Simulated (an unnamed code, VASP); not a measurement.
# CdSe: VASP beside the unnamed code, part 2 of 2

Aim: how closely do two programs agree when they are given the same cell, functional and k mesh?

VASP 6.6.1 and the unnamed code.

So far: Set-up; the unnamed code: band structure, r2SCAN-EpsX; VASP: band structure, r2SCAN-EpsX.

### 3. VASP: band structure, r2SCAN-EpsX (continued)

Level of this step: r2SCAN-EpsX, exact-exchange share 1/9.008; plane waves and PAW (Cd, Se) (VASP).

Numbers of over 12 decimals in the logs are rounded to 6 here.

From OUTCAR (step 3):

```text
ion  position               nearest neighbor table
   1  0.000  0.000  0.000-   2 2.66   2 2.66   2 2.66   2 2.66
   2  0.750  0.750  0.750-   1 2.66   1 2.66   1 2.66   1 2.66

  LATTYP: Found a face centered cubic cell.
 ALAT       =     6.1405423972

 Subroutine GETGRP returns: Found 24 space group operations
 (whereof 24 operations were pure point group operations)

The static configuration has the point symmetry T_d .

 Found      8 irreducible k-points:

   k-points           NKPTS =      8   k-points in BZ     NKDIM =     64   number of bands    NBANDS=     15

   dimension x,y,z NGX =    28 NGY =   28 NGZ =   28
   dimension x,y,z NGXF=    56 NGYF=   56 NGZF=   56

   ENCUT  =  400.0 eV  29.40 Ry    5.42 a.u.   7.08  7.08  7.08*2*pi/ulx,y,z

   NELECT =      18.0000    total number of electrons

 k-points in reciprocal lattice and weights: Automatic mesh
   0.00000000  0.00000000  0.00000000       0.016
   0.25000000  0.00000000  0.00000000       0.125
   0.50000000  0.00000000  0.00000000       0.062
   0.25000000  0.25000000  0.00000000       0.094
   0.50000000  0.25000000  0.00000000       0.375
  -0.25000000  0.25000000  0.00000000       0.188
   0.50000000  0.50000000  0.00000000       0.047
  -0.25000000  0.50000000  0.25000000       0.094

  exchange ACFDT corr.  =         0.00000000  see jH, gK, PRB 81, 115126

 average (electrostatic) potential at core
       1 -41.9485       2 -58.5927

 E-fermi :   0.1984

 k-point     1 :       0.0000    0.0000    0.0000
  band No.  band energies     occupation
    ...
      5      -8.1998      2.00000
      6      -8.1998      2.00000
      7       0.0654      2.00000
      8       0.0654      2.00000
      9       0.0654      2.00000
     10       1.6944      0.00000
     11       7.2215      0.00000
     12       7.2216      0.00000
     13       7.2216      0.00000
     14      10.9983      0.00000
    ...

 k-point     2 :       0.2500    0.0000    0.0000
  band No.  band energies     occupation
    ...
      5      -8.1981      2.00000
      6      -8.1980      2.00000
      7      -2.5739      2.00000
      8      -0.3315      2.00000
      9      -0.3315      2.00000
     10       3.4028      0.00000
     11       7.1197      0.00000
     12       7.7308      0.00000
     13       7.7308      0.00000
     14      11.3236      0.00000
    ...

 k-point     3 :       0.5000    0.0000    0.0000
  band No.  band energies     occupation
    ...
      5      -8.1795      2.00000
      6      -7.9014      2.00000
      7      -4.3465      2.00000
      8      -0.6796      2.00000
      9      -0.6796      2.00000
     10       3.5372      0.00000
     11       7.6649      0.00000
     12       7.6650      0.00000
     13       8.5053      0.00000
     14      11.2686      0.00000
    ...

  energy-cutoff  :      400.00
  volume of cell :       57.88
      direct lattice vectors                 reciprocal lattice vectors
     0.000000000  3.070271199  3.070271199    -0.162852063  0.162852063  0.162852063
     3.070271199  0.000000000  3.070271199     0.162852063 -0.162852063  0.162852063
     3.070271199  3.070271199  0.000000000     0.162852063  0.162852063 -0.162852063

 POSITION                                       TOTAL-FORCE (eV/Angst)
 -----------------------------------------------------------------------------------
      0.00000      0.00000      0.00000        -0.000000     -0.000000     -0.000000
      4.60541      4.60541      4.60541         0.000000      0.000000      0.000000
 -----------------------------------------------------------------------------------
    total drift:                               -0.000045     -0.000033     -0.000027

  FREE ENERGIE OF THE ION-ELECTRON SYSTEM (eV)
  ---------------------------------------------------
  free  energy   TOTEN  =       -33.4277121995 eV

  energy  without entropy=      -33.4277121995  energy(sigma->0) =      -33.42771220

 total charge
# of ion       s       p       d       tot
------------------------------------------
    1        0.404   0.292   9.586  10.281
    2        1.438   2.465   0.019   3.922
--------------------------------------------------
tot          1.842   2.757   9.605  14.204

[... 3 further parts left out ...]
```

The k-mesh is coarse for unscreened exact exchange, which converges slowly with it. Spin-orbit coupling is off here; it would split degenerate levels, and it lifts a valence top of Se p states by about 0.1 eV.

### 4. Differences

Known differences besides the PAW data sets themselves: exact exchange at q = 0 is treated differently, which shows on coarse meshes; VASP keeps PBE cores, the unnamed code makes them for the functional; the data sets hold 36 valence electrons in the unnamed code (default PAW (the set named soft_2) files) and 18 in VASP; the cutoff is 500 eV in the unnamed code and 400 eV in VASP; VASP takes a coarser grid for exact exchange (PRECFOCK = Fast). Total energies have different zeros and are not compared.

Both answers:

| quantity | unnamed code | VASP | difference |
| --- | --- | --- | --- |
| gap over the path points (eV) | 1.631 | 1.629 | +0.002 |

Levels at points of the path, from each program's valence-band top (eV; 4 filled, then empty):

| k (reciprocal lattice) | unnamed code | VASP |
| --- | --- | --- |
| 0.000 0.000 0.000 | -8.33 0.00 0.00 0.00 1.63 7.16 7.16 | -8.27 0.00 0.00 0.00 1.63 7.16 7.16 |
| 0.500 0.000 0.500 | -7.95 -4.10 -1.85 -1.85 4.09 4.80 10.27 | -7.89 -4.10 -1.85 -1.85 4.09 4.80 10.30 |
| 0.500 0.200 0.700 | -7.85 -3.98 -2.22 -2.15 5.75 5.99 8.19 | -7.79 -3.98 -2.22 -2.15 5.75 5.99 8.19 |
| 0.400 0.350 0.750 | -7.87 -4.00 -2.52 -1.56 4.83 6.21 9.15 | -7.81 -4.00 -2.52 -1.57 4.83 6.22 9.16 |
| 0.150 0.150 0.300 | -8.31 -2.36 -0.94 -0.26 3.72 6.62 7.67 | -8.25 -2.36 -0.94 -0.26 3.71 6.62 7.66 |
| 0.200 0.200 0.200 | -8.33 -2.03 -0.28 -0.28 3.10 6.87 7.58 | -8.27 -2.04 -0.28 -0.28 3.10 6.87 7.57 |
| 0.550 0.400 0.550 | -7.98 -4.26 -1.51 -0.95 4.33 6.79 8.13 | -7.92 -4.27 -1.51 -0.95 4.32 6.79 8.13 |
| 0.600 0.250 0.650 | -7.87 -4.00 -2.52 -1.56 4.83 6.21 9.15 | -7.81 -4.00 -2.52 -1.57 4.83 6.22 9.16 |
| 0.500 0.250 0.750 | -7.84 -3.96 -2.26 -2.18 6.14 6.17 7.70 | -7.78 -3.97 -2.26 -2.18 6.14 6.17 7.70 |
| 0.500 0.500 0.500 | -8.03 -4.40 -0.74 -0.74 3.47 7.61 7.61 | -7.97 -4.41 -0.74 -0.74 3.47 7.60 7.60 |

Among the levels compared (up to four filled and three empty ones at each point), filled levels agree within 64 meV and empty ones within 30 meV.

### 5. What came out

| Item | Value |
| --- | --- |
| difference in gap over the path points (band structure, r2SCAN-EpsX) | 0.0020 eV |

The difference in gap over the path points is 0.0020 eV (band structure, r2SCAN-EpsX), within the 0.08 eV picked in this series as the mark of a large difference. How closely two codes agree says nothing of how well the functional describes the real material.

Run times and hardware (SCF and bands, CdSe, 2 atoms, k-mesh 4×4×4), on shared hosts:

| program | cutoff | hardware | wall time |
| --- | --- | --- | --- |
| VASP | 400 eV | 4 MPI ranks of Intel Xeon 6975P-C (Granite Rapids) | not given |
| unnamed code | 500 eV | 4 threads of Intel Xeon Platinum 8581C at 2.30GHz (Emerald Rapids) | 16 s |

[Lines on the potential files, build, host, timing and source positions are cut from VASP's logs without a mark.]

[Logs are printed without paths, hosts, clocks, repeated set-up lines and the standing remarks that a program may print on its own settings, such as how far it seeks lower states.]

[Hosts, paths, dates, database ids (printed as entryN), source tags and the programs' standing remarks are cut or masked in the printed files.]
